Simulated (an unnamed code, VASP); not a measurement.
# Mo: VASP beside the unnamed code, part 2 of 2

Aim: how closely do two programs agree when they are given the same cell, functional and k mesh? The cell is taken from a series of runs on this material, whose earlier steps may have relaxed, scaled, displaced or heated it; both programs get it as it stands.

VASP 6.6.1 and the unnamed code.

So far: The structure; the unnamed code: elastic constants, r2SCAN.

## 3. VASP: elastic constants, r2SCAN

Level of this step: r2SCAN; plane waves and PAW (Mo_sv) (VASP).

The same cell, functional, mesh and smearing now go to VASP, with its own data sets.

Lines of VASP's logs that name or quote its potential files are left out.

Contents of INCAR:

```
SYSTEM = Mo
PREC = Accurate
ENCUT = 550
EDIFF = 1E-08
NELM = 120
ISMEAR = -1
SIGMA = 0.15
LREAL = .FALSE.
ALGO = Normal
METAGGA = R2SCAN
LASPH = .TRUE.
NBANDS = 13
LORBIT = 11
LWAVE = .FALSE.
LCHARG = .FALSE.
ISIF = 3
IBRION = 6
NFREE = 2
POTIM = 0.015
NSW = 1
GGA_COMPAT = .FALSE.
LMIXTAU = .TRUE.
KPAR = 2
```

Contents of POSCAR:

```
Mo
1.0
   -1.5755786536      1.5755786536      1.5755786536
    1.5755786536     -1.5755786536      1.5755786536
    1.5755786536      1.5755786536     -1.5755786536
Mo
1
Direct
    0.0000000000      0.0000000000      0.0000000000
```

Contents of KPOINTS:

```
Automatic mesh
0
Gamma
24 24 24
0 0 0
```

The projector-augmented-wave data sets are Mo_sv (PBE family, release 64).

Run with:

```sh
> mpirun -np 2 vasp_std
```

Numbers of over 12 decimals in the logs are rounded to 6 here.

The log of the run:

```text
[banner, memory and clock lines left out]
running    2 mpi-ranks, on    1 nodes
 distrk:  each k-point on    1 cores,    2 groups
 distr:  one band on    1 cores,    1 groups

 POSCAR found type information on POSCAR Mo
 POSCAR found :  1 types and       1 ions
|                                                                             |
|               ----> ADVICE to this user running VASP <----                  |
|                                                                             |
|     You enforced a specific xc type in the INCAR file but a different       |
|     [... a line on the potential file left out ...]
|     I HOPE YOU KNOW WHAT YOU ARE DOING!                                     |
|                                                                             |

 LDA part: xc-table for (None), standard interpolation
 POSCAR, INCAR and KPOINTS ok, starting setup
 FFT: planning ... GRIDC
 FFT: planning ... GRID_SOFT
 FFT: planning ... GRID
 WAVECAR not read
 entering main loop
       N       E                     dE             d eps       ncg     rms          rms(c)
DAV:   1     0.799289168728E+02    0.79929E+02   -0.84804E+03 10842   0.118E+03
DAV:   2    -0.311085641501E+02   -0.11104E+03   -0.10680E+03 12278   0.329E+02
DAV:   3    -0.324246913127E+02   -0.13161E+01   -0.13124E+01 12123   0.358E+01
DAV:   4    -0.324278551111E+02   -0.31638E-02   -0.31637E-02 12008   0.213E+00
DAV:   5    -0.324278762727E+02   -0.21162E-04   -0.21162E-04 12283   0.157E-01    0.181E+01
DAV:   6    -0.253274826980E+02    0.71004E+01   -0.31070E+00 10948   0.229E+01    0.193E+00
DAV:   7    -0.261283782578E+02   -0.80090E+00   -0.13543E-01 10883   0.490E+00    0.171E+00
DAV:   8    -0.256052634356E+02    0.52311E+00   -0.43485E-01 11608   0.832E+00    0.296E+00
DAV:   9    -0.260303400328E+02   -0.42508E+00   -0.14947E-01 11438   0.413E+00    0.114E+00
DAV:  10    -0.260970395686E+02   -0.66700E-01   -0.94240E-03 10933   0.126E+00    0.434E-01
DAV:  11    -0.260995183258E+02   -0.24788E-02   -0.20023E-03 11523   0.558E-01    0.537E-02
DAV:  12    -0.260994110958E+02    0.10723E-03   -0.76252E-05 11203   0.110E-01    0.238E-02
DAV:  13    -0.260994654122E+02   -0.54316E-04   -0.32240E-05 11063   0.751E-02    0.111E-02
DAV:  14    -0.260994438361E+02    0.21576E-04   -0.17652E-05 11093   0.546E-02    0.555E-03
DAV:  15    -0.260994509106E+02   -0.70745E-05   -0.82938E-07 11578   0.118E-02    0.277E-03
DAV:  16    -0.260994509958E+02   -0.85224E-07   -0.32506E-07 11253   0.582E-03    0.702E-04
DAV:  17    -0.260994513644E+02   -0.36857E-06   -0.59909E-08 11263   0.252E-03    0.350E-04
DAV:  18    -0.260994513620E+02    0.23490E-08   -0.18839E-09  5684   0.534E-04
   1 F= -.26099451E+02 E0= -.26077083E+02  d E =-.447368E-01
[... from here on, the cycles between the ionic steps are left out ...]
   2 F= -.26095846E+02 E0= -.26073258E+02  d E =-.451750E-01
   9 F= -.26098300E+02 E0= -.26075939E+02  d E =-.447220E-01
  10 F= -.26098300E+02 E0= -.26075939E+02  d E =-.447220E-01
  11 F= -.26098300E+02 E0= -.26075939E+02  d E =-.447220E-01
  12 F= -.26098300E+02 E0= -.26075939E+02  d E =-.447220E-01
  13 F= -.26098300E+02 E0= -.26075939E+02  d E =-.447220E-01
  14 F= -.26099450E+02 E0= -.26077082E+02  d E =-.447370E-01
 Finite differences progress:
  Degree of freedom:   7/  7
  Displacement:        1/  2
  Total:              13/ 14
 bond charge predicted
       N       E                     dE             d eps       ncg     rms          rms(c)
DAV:   1    -0.260638747312E+02    0.35575E-01   -0.49063E+00 10738   0.284E+01    0.228E-01
DAV:   2    -0.260976889860E+02   -0.33814E-01   -0.13889E-01 10918   0.436E+00    0.141E-01
DAV:   3    -0.260860982122E+02    0.11591E-01   -0.15551E-02 11008   0.145E+00    0.172E-02
DAV:   4    -0.260990326013E+02   -0.12934E-01   -0.88365E-03 10768   0.119E+00    0.141E-02
DAV:   5    -0.260994503833E+02   -0.41778E-03   -0.26714E-04 11168   0.191E-01    0.751E-03
DAV:   6    -0.260994020587E+02    0.48325E-04   -0.49160E-05 11353   0.714E-02    0.165E-03
DAV:   7    -0.260994339633E+02   -0.31905E-04   -0.76368E-05 10778   0.904E-02    0.130E-03
DAV:   8    -0.260994505237E+02   -0.16560E-04   -0.52207E-06 10933   0.234E-02    0.275E-04
DAV:   9    -0.260994500982E+02    0.42553E-06   -0.36121E-07 11608   0.614E-03    0.457E-05
DAV:  10    -0.260994500387E+02    0.59505E-07   -0.30464E-08 11303   0.168E-03    0.211E-05
DAV:  11    -0.260994501445E+02   -0.10583E-06   -0.57082E-10  5649   0.249E-04    0.201E-05
DAV:  12    -0.260994500633E+02    0.81248E-07   -0.42133E-10  5459   0.192E-04    0.640E-06
DAV:  13    -0.260994500650E+02   -0.16703E-08   -0.76946E-12  5444   0.332E-05
  15 F= -.26099450E+02 E0= -.26077082E+02  d E =-.447370E-01
 Finite differences progress:
  Degree of freedom:   7/  7
  Displacement:        2/  2
  Total:              14/ 14
```

OUTCAR, selected parts (step 3):

```text
ion  position               nearest neighbor table
   1  0.000  0.000  0.000-

  LATTYP: Found a body centered cubic cell.
 ALAT       =     3.1511573072

 Subroutine GETGRP returns: Found 48 space group operations
 (whereof 48 operations were pure point group operations)

The static configuration has the point symmetry O_h .

 Found    413 irreducible k-points:

   k-points           NKPTS =    413   k-points in BZ     NKDIM =    413   number of bands    NBANDS=     13

   dimension x,y,z NGX =    24 NGY =   24 NGZ =   24
   dimension x,y,z NGXF=    48 NGYF=   48 NGZF=   48

   ENCUT  =  550.0 eV  40.42 Ry    6.36 a.u.   5.22  5.22  5.22*2*pi/ulx,y,z

   NELECT =      14.0000    total number of electrons

 k-points in reciprocal lattice and weights: Automatic mesh
   0.00000000  0.00000000  0.00000000       0.000
   0.04166667  0.00000000  0.00000000       0.001
   0.08333333  0.00000000  0.00000000       0.001
   0.12500000  0.00000000  0.00000000       0.001
   0.16666667  0.00000000  0.00000000       0.001
   0.20833333  0.00000000  0.00000000       0.001
   0.25000000  0.00000000  0.00000000       0.001
   0.29166667  0.00000000  0.00000000       0.001
   0.33333333  0.00000000  0.00000000       0.001
[...]
0.50000000  0.50000000  0.45833333       0.001
   0.50000000  0.50000000  0.50000000       0.000

 average (electrostatic) potential at core
       1 -74.3809

 E-fermi :  12.5426

 k-point     1 :       0.0000    0.0000    0.0000
  band No.  band energies     occupation
    ...
      4     -23.1594      2.00000
      5       4.8758      2.00000
      6      11.1161      1.99985
      7      11.1161      1.99985
      8      11.1161      1.99985
      9      14.4473      0.00001
     10      14.4473      0.00001
     11      28.0300      0.00000
     12      28.0300      0.00000
     13      28.0300      0.00000

 k-point     2 :       0.0417    0.0000    0.0000
  band No.  band energies     occupation
    ...
      4     -23.1596      2.00000
      5       4.9573      2.00000
      6      11.0694      1.99989
      7      11.1086      1.99986
      8      11.1917      1.99975
      9      14.3750      0.00001
     10      14.4477      0.00001
     11      28.0921      0.00000
     12      28.1667      0.00000
     13      28.1913      0.00000

 k-point     3 :       0.0833    0.0000    0.0000
  band No.  band energies     occupation
    ...
      4     -23.1602      2.00000
      5       5.1954      2.00000
      6      10.9353      1.99996
      7      11.0799      1.99988
      8      11.4163      1.99890
      9      14.1913      0.00003
     10      14.4507      0.00001
     11      28.2580      0.00000
     12      28.5700      0.00000
     13      28.6274      0.00000

  Total        0.1098147      0.1098147      0.1098147      0.0000000      0.0000000      0.0000000
  in kB       11.2458072     11.2458072     11.2458072      0.0000000      0.0000000      0.0000000
  external PRESSURE =      11.2458072 kB  Pullay stress =       0.0000000 kB

  energy-cutoff  :      550.00
  volume of cell :       15.65
      direct lattice vectors                 reciprocal lattice vectors
    -1.575578654  1.575578654  1.575578654     0.000000000  0.317343726  0.317343726
     1.575578654 -1.575578654  1.575578654     0.317343726  0.000000000  0.317343726
     1.575578654  1.575578654 -1.575578654     0.317343726  0.317343726  0.000000000

 POSITION                                       TOTAL-FORCE (eV/Angst)
 -----------------------------------------------------------------------------------
     -0.01500      0.00000      0.00000         0.000000     -0.000000     -0.000000
 -----------------------------------------------------------------------------------
    total drift:                                0.000004      0.000000      0.000000

  FREE ENERGIE OF THE ION-ELECTRON SYSTEM (eV)
  ---------------------------------------------------
  free  energy   TOTEN  =       -26.0994500650 eV

  energy  without entropy=      -26.0547131143  energy(sigma->0) =      -26.07708159

  SYMMETRIZED ELASTIC MODULI (kBar)
 Direction    XX          YY          ZZ          XY          YZ          ZX
 --------------------------------------------------------------------------------
 XX        4913.8553   1670.7873   1670.7873     -0.0000      0.0000      0.0000
 YY        1670.7873   4913.8553   1670.7873     -0.0000     -0.0000     -0.0000
 ZZ        1670.7873   1670.7873   4913.8553      0.0000     -0.0000      0.0000
 XY          -0.0000     -0.0000      0.0000   1056.0909      0.0000      0.0000
 YZ           0.0000     -0.0000     -0.0000      0.0000   1056.0909      0.0000
 ZX           0.0000     -0.0000      0.0000      0.0000      0.0000   1056.0909
 --------------------------------------------------------------------------------

 Eigenvectors and eigenvalues of the dynamical matrix
 ----------------------------------------------------

   1 f  =    0.000000 THz     0.000000 2PiTHz    0.000000 cm-1     0.000000 meV
             X         Y         Z           dx          dy          dz
      0.000000  0.000000  0.000000     1.000000    0.000000    0.000000

   2 f  =    0.000000 THz     0.000000 2PiTHz    0.000000 cm-1     0.000000 meV
             X         Y         Z           dx          dy          dz
      0.000000  0.000000  0.000000     0.000000    1.000000    0.000000

   3 f  =    0.000000 THz     0.000000 2PiTHz    0.000000 cm-1     0.000000 meV
             X         Y         Z           dx          dy          dz
      0.000000  0.000000  0.000000     0.000000    0.000000    1.000000

 ELASTIC MODULI CONTR FROM IONIC RELAXATION (kBar)
 Direction    XX          YY          ZZ          XY          YZ          ZX
 --------------------------------------------------------------------------------
 XX           0.0000      0.0000      0.0000      0.0000      0.0000      0.0000
 YY           0.0000      0.0000      0.0000      0.0000      0.0000      0.0000
 ZZ           0.0000      0.0000      0.0000      0.0000      0.0000      0.0000
 XY           0.0000      0.0000      0.0000      0.0000      0.0000      0.0000
 YZ           0.0000      0.0000      0.0000      0.0000      0.0000      0.0000
 ZX           0.0000      0.0000      0.0000      0.0000      0.0000      0.0000
 --------------------------------------------------------------------------------

 TOTAL ELASTIC MODULI (kBar)
 Direction    XX          YY          ZZ          XY          YZ          ZX
 --------------------------------------------------------------------------------
 XX        4913.8553   1670.7873   1670.7873     -0.0000      0.0000      0.0000
 YY        1670.7873   4913.8553   1670.7873     -0.0000     -0.0000     -0.0000
 ZZ        1670.7873   1670.7873   4913.8553      0.0000     -0.0000      0.0000
 XY          -0.0000     -0.0000      0.0000   1056.0909      0.0000      0.0000
 YZ           0.0000     -0.0000     -0.0000      0.0000   1056.0909      0.0000
 ZX           0.0000     -0.0000      0.0000      0.0000      0.0000   1056.0909
 --------------------------------------------------------------------------------

 total charge
# of ion       s       p       d       tot
------------------------------------------
    1        2.376   6.212   3.877  12.466

[... 3 further parts left out ...]
```

CONTCAR:

```
Mo
   1.00000000000000
    -1.5755786536000000    1.5755786536000000    1.5755786536000000
     1.5755786536000000   -1.5755786536000000    1.5755786536000000
     1.5755786536000000    1.5755786536000000   -1.5755786536000000
  Mo
     1
Direct
     0.0000000000000000   -0.0047601558848639   -0.0047601558848639
```

Levels, forces or a CONTCAR printed for this step are those of its last displaced cell, not of the structure at rest.

## 4. Differences

Known differences besides the potentials themselves: VASP keeps PBE cores, the unnamed code makes them for the functional; the cutoff is 500 eV in the unnamed code and 550 eV in VASP; VASP takes each elastic constant from one size of strain, the unnamed code from those that its log lists. Total energies have different zeros and are not compared.

Both answers:

```csv
quantity,unnamed code,VASP,difference
C11 (GPa),487.9,491.4,-0.72 %
C22 (GPa),487.9,491.4,-0.72 %
C33 (GPa),487.9,491.4,-0.72 %
C12 (GPa),163.1,167.1,-2.41 %
C13 (GPa),163.1,167.1,-2.41 %
C23 (GPa),163.1,167.1,-2.41 %
C44 (GPa),104.0,105.6,-1.53 %
C55 (GPa),104.0,105.6,-1.53 %
C66 (GPa),104.0,105.6,-1.53 %
```

## 5. Results

| Quantity | Value |
| --- | --- |
| difference in C12 (elastic constants, r2SCAN) | -2.4 % |

In words: The difference in C12 is -2.4 % (elastic constants, r2SCAN), within the 5 % picked in this series as the mark of a large difference. Such differences can come from data sets, numerical settings and the points named under the comparisons, not from the functional's error against experiment.

[Lines on the potential files, build, host, timing and source positions are cut from VASP's logs without a mark.]

[Logs are printed without paths, hosts, clocks, repeated set-up lines and the standing remarks that a program may print on its own settings, such as how far it seeks lower states.]

[Hosts, paths, dates, database ids (printed as entryN), source tags and the programs' standing remarks are cut or masked in the printed files.]

[VASP runs that did not converge can be left out without a line of their own.]
